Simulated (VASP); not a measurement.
# FeSnF6 (R-3) in VASP: single point with r2SCAN+U

Aim: the single point of FeSnF6 with r2SCAN+U.

All numbers are computed with VASP 6.6.1; they aren't measurements. Logs are shortened: lines on timing, memory, paths and dates and some standing lists are left out, and cuts for length are marked.

## 1. Starting point

The structure is trigonal, space group R-3 (No. 148). The conventional cell has a = 5.335 Å, b = 5.335 Å, c = 14.236 Å, α = 90.00°, β = 90.00°, γ = 120.00°. F (site symmetry 1) has 1 Sn at 2.04 Å as nearest neighbours. Fe (site symmetry -3) is surrounded by 6 F at 2.42 Å. Around Sn (site symmetry -3) lie 6 F at 2.04 Å.

## 2. Single point, r2SCAN+U

Input file POSCAR:

```
FeSnF6
1.0
    2.6673564900      1.5400010500      4.7452322500
   -2.6673564900      1.5400010500      4.7452322500
    0.0000000000     -3.0800021000      4.7452322500
F Fe Sn
6 1 1
Direct
    0.4210000000      0.8090000000      0.0190000000
    0.0190000000      0.4210000000      0.8090000000
    0.8090000000      0.0190000000      0.4210000000
    0.5790000000      0.1910000000      0.9810000000
    0.9810000000      0.5790000000      0.1910000000
    0.1910000000      0.9810000000      0.5790000000
    0.5000000000      0.5000000000      0.5000000000
    0.0000000000      0.0000000000      0.0000000000
```

Input file INCAR.step1:

```
SYSTEM = FeSnF6
PREC = Accurate
ENCUT = 520
ISMEAR = -1
SIGMA = 0.0596
LREAL = .FALSE.
LASPH = .TRUE.
NELM = 150
LMAXMIX = 4
LDAU = .TRUE.
LDAUTYPE = 2
LDAUL = -1 2 -1
LDAUU = 0 1.11 0
LDAUJ = 0 0 0
NBANDS = 42
GGA = PE
ALGO = Normal
EDIFF = 1E-4
LWAVE = .TRUE.
LCHARG = .FALSE.
```

Input file INCAR.step2:

```
SYSTEM = FeSnF6
PREC = Accurate
ENCUT = 520
EDIFF = 1E-6
ISMEAR = -1
SIGMA = 0.0596
LREAL = .FALSE.
LASPH = .TRUE.
NELM = 150
ALGO = Normal
ISIF = 2
LWAVE = .FALSE.
LCHARG = .FALSE.
LMAXMIX = 4
LDAU = .TRUE.
LDAUTYPE = 2
LDAUL = -1 2 -1
LDAUU = 0 1.11 0
LDAUJ = 0 0 0
LDAUPRINT = 1
METAGGA = R2SCAN
LMIXTAU = .TRUE.
NBANDS = 42
ISTART = 1
```

Input file KPOINTS:

```
Automatic mesh
0
Gamma
  4 4 4
  0.5 0.5 0.5
```

Potentials or basis: VASP PAW PBE potentials, release 64 (F, Fe, Sn_d).

Started as:

```
cat potpaw_PBE.64/F/POTCAR potpaw_PBE.64/Fe/POTCAR potpaw_PBE.64/Sn_d/POTCAR > POTCAR
cp INCAR.step1 INCAR
mpirun -np 1 vasp_std > vasp.out
cp INCAR.step2 INCAR
mpirun -np 1 vasp_std > vasp.out
```

OUTCAR:

```text
SYSTEM = FeSnF6
   PREC = Accurate
   ENCUT = 520
   EDIFF = 1E-6
   ISMEAR = -1
   LREAL = .FALSE.
   LASPH = .TRUE.
   NELM = 150
   ISIF = 2
   METAGGA = R2SCAN
   ISTART = 1

 ion  position               nearest neighbor table
   1  0.421  0.809  0.019-   8 2.04   7 2.42
   2  0.019  0.421  0.809-   8 2.04   7 2.42
   3  0.809  0.019  0.421-   8 2.04   7 2.42
   4  0.579  0.191  0.981-   8 2.04   7 2.42
   5  0.981  0.579  0.191-   8 2.04   7 2.42
   6  0.191  0.981  0.579-   8 2.04   7 2.42
   7  0.500  0.500  0.500-   3 2.42   6 2.42   5 2.42   2 2.42   1 2.42   4 2.42
   8  0.000  0.000  0.000-   1 2.04   4 2.04   2 2.04   5 2.04   3 2.04   6 2.04

  LATTYP: Found a trigonal (rhomboedric) cell.
 ALAT       =     5.6571744701
 COS(alpha) =     0.5553751635

  Lattice vectors:

 A1 = (   2.6673564900,   1.5400010500,   4.7452322500)
 A2 = (  -2.6673564900,   1.5400010500,   4.7452322500)
 A3 = (   0.0000000000,  -3.0800021000,   4.7452322500)

Analysis of symmetry for initial positions (statically):
=====================================================================
 Subroutine PRICEL returns:
 Original cell was already a primitive cell.

 Routine SETGRP: Setting up the symmetry group for a
 trigonal (rhombohedral) supercell.

 Subroutine GETGRP returns: Found  6 space group operations
 (whereof  6 operations were pure point group operations)
 out of a pool of 12 trial point group operations.

The static configuration has the point symmetry S_6 .

Analysis of symmetry for dynamics (positions and initial velocities):
=====================================================================
 Subroutine PRICEL returns:
 Original cell was already a primitive cell.

 Routine SETGRP: Setting up the symmetry group for a
 trigonal (rhombohedral) supercell.

 Subroutine GETGRP returns: Found  6 space group operations
 (whereof  6 operations were pure point group operations)
 out of a pool of 12 trial point group operations.

The dynamic configuration has the point symmetry S_6 .

 Subroutine INISYM returns: Found  6 space group operations
 (whereof  6 operations are pure point group operations),
 and found     1 'primitive' translations

----------------------------------------------------------------------------------------

                                     Primitive cell

  volume of cell :     116.9528

  direct lattice vectors                    reciprocal lattice vectors
     2.667356490  1.540001050  4.745232250     0.187451509  0.108225034  0.070245947
    -2.667356490  1.540001050  4.745232250    -0.187451509  0.108225034  0.070245947
     0.000000000 -3.080002100  4.745232250     0.000000000 -0.216450069  0.070245947

  length of vectors
     5.657174470  5.657174470  5.657176154     0.227563660  0.227563660  0.227563454

  position of ions in fractional coordinates (direct lattice)
     0.421000000  0.809000000  0.019000000
     0.019000000  0.421000000  0.809000000
     0.809000000  0.019000000  0.421000000
     0.579000000  0.191000000  0.981000000
     0.981000000  0.579000000  0.191000000
     0.191000000  0.981000000  0.579000000
     0.500000000  0.500000000  0.500000000
     0.000000000  0.000000000  0.000000000

  ion indices of the primitive-cell ions
   primitive index   ion index
                 1           1
                 2           2
                 3           3
                 4           4
[... 52 lines left out ...]
   NGXF,Y,Z  is equivalent  to a cutoff of  24.68, 24.68, 24.68 a.u.
 SYSTEM =  FeSnF6
   PREC   = accura    normal or accurate (medium, high low for compatibility)
   ISTART =      1    job   : 0-new  1-cont  2-samecut
   ICHARG =      0    charge: 1-file 2-atom 10-const
   ISPIN  =      1    spin polarized calculation?
   LNONCOLLINEAR =      F non collinear calculations
   LSORBIT =      F    spin-orbit coupling
   LASPH  =      T    aspherical Exc in radial PAW
   ENCUT  =  520.0 eV  38.22 Ry    6.18 a.u.  10.52 10.52 10.52*2*pi/ulx,y,z
   NELM   =    150;   NELMIN=  2; NELMDL=  0     # of ELM steps
   EDIFF  = 0.1E-05   stopping-criterion for ELM
   LREAL  =      F    real-space projection
   EDIFFG = 0.1E-04   stopping-criterion for IOM
   NSW    =      0    number of steps for IOM
   IBRION =     -1    ionic relax: 0-MD 1-quasi-New 2-CG
   NFREE  =      0    steps in history (QN), initial steepest desc. (CG)
   ISIF   =      2    stress and relaxation
   ISYM   =      2    0-nonsym 1-usesym 2-fastsym
   POTIM  = 0.5000    time-step for ionic-motion
   TEBEG  =    0.0;   TEEND  =   0.0 temperature during run
   PSTRESS=    0.0 pullay stress
   NELECT =      64.0000    total number of electrons
   NUPDOWN=      -1.0000    fix difference up-down
   EMIN   =  10.00;   EMAX   =-10.00  energy-range for DOS
   EFERMI =   0.00;   METHOD = LEGACY
   ISMEAR =    -1;   SIGMA  =   0.06  broadening in eV -4-tet -1-fermi 0-gaus
   EFERMI_NEDOS =   21; number of points for ismear=-14 and -15
   IALGO  =     38    algorithm
   IMIX   =      4    mixing-type and parameters
     AMIX     =   0.40;   BMIX     =  1.00
     AMIX_MAG =   1.60;   BMIX_MAG =  1.00
  volume/ion in A,a.u.               =      14.62        98.65
  Fermi-wavevector in a.u.,A,eV,Ry     =   1.339053  2.530444 24.396116  1.793064
  Thomas-Fermi vector in A             =   2.467475
   LORBIT       =      0    0 simple, 1 ext, 2 COOP (PROOUT), +10 PAW based schemes
 LDA+U is selected, type is set to LDAUTYPE =  2
   angular momentum for each species LDAUL =    -1    2   -1
   U (eV)           for each species LDAUU =   0.0  1.1  0.0
   J (eV)           for each species LDAUJ =   0.0  0.0  0.0
   METAGGA = R2SCAN    functional components
   LHFCALC =     F    Hartree Fock is set to
   AEXX    =    0.0000 exact exchange contribution
   IVDW    =     0    specifies the selected vdW correction
   LEPSILON=     F    determine dielectric tensor
   LRPA    =     F    only Hartree local field effects (RPA)
 non-spin polarized calculation
  energy-cutoff  :      520.00
  volume of cell :      116.95
 maximum number of plane-waves:      3164
 NGX is ok and might be reduce to    42
   NGX = 21   NGY = 21   NGZ = 21

atom =   7  type =  2  l = 2

 onsite density matrix

spin component  1

  0.6417 -0.4245 -0.0000  0.0234  0.0000
 -0.4245  0.3772  0.0000  0.0000  0.0234
 -0.0000  0.0000  0.9530  0.0000  0.0000
  0.0234  0.0000  0.0000  0.3772  0.4245
  0.0000  0.0234  0.0000  0.4245  0.6417

spin component  2

  0.6417 -0.4245 -0.0000  0.0234  0.0000
 -0.4245  0.3772  0.0000  0.0000  0.0234
 -0.0000  0.0000  0.9530  0.0000  0.0000
  0.0234  0.0000  0.0000  0.3772  0.4245
  0.0000  0.0234  0.0000  0.4245  0.6417

 occupancies and eigenvectors

  o =  0.0642  v =  0.0326 -0.0000 -0.0000 -0.8053  0.5920  0.0000  0.0000  0.0000  0.0000  0.0000      0.0000  0.0000  0.0000  0.0000  0.0000  0.0000  0.0000  0.0000  0.0000  0.0000
  o =  0.0642  v =  0.0000  0.0000  0.0000  0.0000  0.0000  0.0326 -0.0000 -0.0000 -0.8053  0.5920      0.0000  0.0000  0.0000  0.0000  0.0000  0.0000  0.0000  0.0000  0.0000  0.0000
  o =  0.0642  v =  0.5920  0.8053  0.0000 -0.0000 -0.0326  0.0000  0.0000  0.0000  0.0000  0.0000      0.0000  0.0000  0.0000  0.0000  0.0000  0.0000  0.0000  0.0000  0.0000  0.0000
  o =  0.0642  v =  0.0000  0.0000  0.0000  0.0000  0.0000  0.5920  0.8053  0.0000 -0.0000 -0.0326      0.0000  0.0000  0.0000  0.0000  0.0000  0.0000  0.0000  0.0000  0.0000  0.0000
  o =  0.9530  v = -0.0000 -0.0000  1.0000 -0.0004 -0.0006  0.0000  0.0000  0.0000  0.0000  0.0000      0.0000  0.0000  0.0000  0.0000  0.0000  0.0000  0.0000  0.0000  0.0000  0.0000
  o =  0.9530  v =  0.0000  0.0000  0.0000  0.0000  0.0000 -0.0000 -0.0000  1.0000 -0.0004 -0.0006      0.0000  0.0000  0.0000  0.0000  0.0000  0.0000  0.0000  0.0000  0.0000  0.0000
  o =  0.9546  v =  0.0000  0.0000  0.0000  0.0000  0.0000 -0.0443  0.0000 -0.0007 -0.5929 -0.8041      0.0000  0.0000  0.0000  0.0000  0.0000  0.0000  0.0000  0.0000  0.0000  0.0000
  o =  0.9546  v = -0.0443  0.0000 -0.0007 -0.5929 -0.8041  0.0000  0.0000  0.0000  0.0000  0.0000      0.0000  0.0000  0.0000  0.0000  0.0000  0.0000  0.0000  0.0000  0.0000  0.0000
  o =  0.9546  v =  0.0000  0.0000  0.0000  0.0000  0.0000  0.8041 -0.5929 -0.0000 -0.0000 -0.0443      0.0000  0.0000  0.0000  0.0000  0.0000  0.0000  0.0000  0.0000  0.0000  0.0000
  o =  0.9546  v =  0.8041 -0.5929 -0.0000 -0.0000 -0.0443  0.0000  0.0000  0.0000  0.0000  0.0000      0.0000  0.0000  0.0000  0.0000  0.0000  0.0000  0.0000  0.0000  0.0000  0.0000

 number of electron      63.9999992 magnetization

 Free energy of the ion-electron system (eV)
  ---------------------------------------------------
  ext. energy  EPLUGINS =         0.00000000
  ---------------------------------------------------
  free energy    TOTEN  =       -72.54312906 eV

  energy without entropy =      -72.54312906  energy(sigma->0) =      -72.54312906

 E-fermi :  -0.2014     XC(G=0):  -9.7591

 val. band max:       -1.4685899922   @ k =  -0.3750  -0.3750   0.1250
 cond. band min:       1.0434653088   @ k =  -0.3750  -0.3750   0.1250
 fundamental gap:      2.5120553010
 Fermi energy:        -0.2013952341

 k-point     1 :       0.1250    0.1250    0.1250
  band No.  band energies     occupation
      1     -23.9348      2.00000
      2     -23.9348      2.00000
      3     -23.8450      2.00000
      4     -23.2699      2.00000
      5     -23.1711      2.00000
      6     -23.1711      2.00000
[... 529 lines left out ...]
     41      11.2894      0.00000
     42      11.8242      0.00000

------------------------ aborting loop because EDIFF is reached ----------------------------------------

  FORCE on cell =-STRESS in cart. coord.  units (eV):
  Direction    XX          YY          ZZ          XY          YZ          ZX
  --------------------------------------------------------------------------------------
  -------------------------------------------------------------------------------------
  Total      -12.0218527    -12.0218849     -7.6714597     -0.0001053     -0.0000000      0.0000000
  in kB     -164.6914981   -164.6919392   -105.0939669     -0.0014428     -0.0000000      0.0000000
  external PRESSURE =    -144.8258014 kB  Pullay stress =       0.0000000 kB

 VOLUME and BASIS-vectors are now :
 -----------------------------------------------------------------------------
  energy-cutoff  :      520.00
  volume of cell :      116.95
      direct lattice vectors                 reciprocal lattice vectors
     2.667356490  1.540001050  4.745232250     0.187451509  0.108225034  0.070245947
    -2.667356490  1.540001050  4.745232250    -0.187451509  0.108225034  0.070245947
     0.000000000 -3.080002100  4.745232250     0.000000000 -0.216450069  0.070245947

 POSITION                                       TOTAL-FORCE (eV/Angst)
 -----------------------------------------------------------------------------------
     -1.03493      1.83568      5.92680        -0.078011     -1.534723     -0.101760
     -1.07228     -1.81412      5.92680         1.368113      0.699802     -0.101760
      2.10721     -0.02156      5.92680        -1.290102      0.834921     -0.101760
      1.03493     -1.83568      8.30890         0.078011      1.534723      0.101760
      1.07228      1.81412      8.30890        -1.368113     -0.699802      0.101760
     -2.10721      0.02156      8.30890         1.290102     -0.834921      0.101760
      0.00000      0.00000      7.11785        -0.000000      0.000000     -0.000000
      0.00000      0.00000      0.00000        -0.000000      0.000000     -0.000000
 -----------------------------------------------------------------------------------
    total drift:                                0.000000     -0.000000      0.000000

  FREE ENERGIE OF THE ION-ELECTRON SYSTEM (eV)
  ---------------------------------------------------
  free  energy   TOTEN  =       -72.5431290649 eV

  energy  without entropy=      -72.5431290602  energy(sigma->0) =      -72.54312906
```

Wall time 4.1 min (1 thread of Intel Xeon Platinum 8488C (Sapphire Rapids), shared host); peak memory 0.31 GiB.

Results:

```yaml
Free_energy: -72.5431 eV
Pressure: -14.5 GPa
Largest_force: 1.540 eV/Å
Band_gap_on_the_k_mesh: 2.51 eV, direct
```

Forces in eV/Å, atoms in the order of the input:
```
F   -0.078 -1.535 -0.102
F    1.368  0.700 -0.102
F   -1.290  0.835 -0.102
F    0.078  1.535  0.102
F   -1.368 -0.700  0.102
F    1.290 -0.835  0.102
Fe   0.000  0.000  0.000
Sn   0.000  0.000  0.000
```

Eigenvalues of the final occupation matrices:
```
    site  spin  trace               eigenvalues
site 7 d     1   2.99  0.06 0.06 0.95 0.95 0.95
site 7 d     2   2.99  0.06 0.06 0.95 0.95 0.95
```

Caveat: the PAW data sets were made with another functional, which shifts forces and pressure a little; spin-orbit coupling is left out, which moves the levels of the heavy elements. Spin polarisation is off, so any magnetic state and its effect on volume and gap are missing.
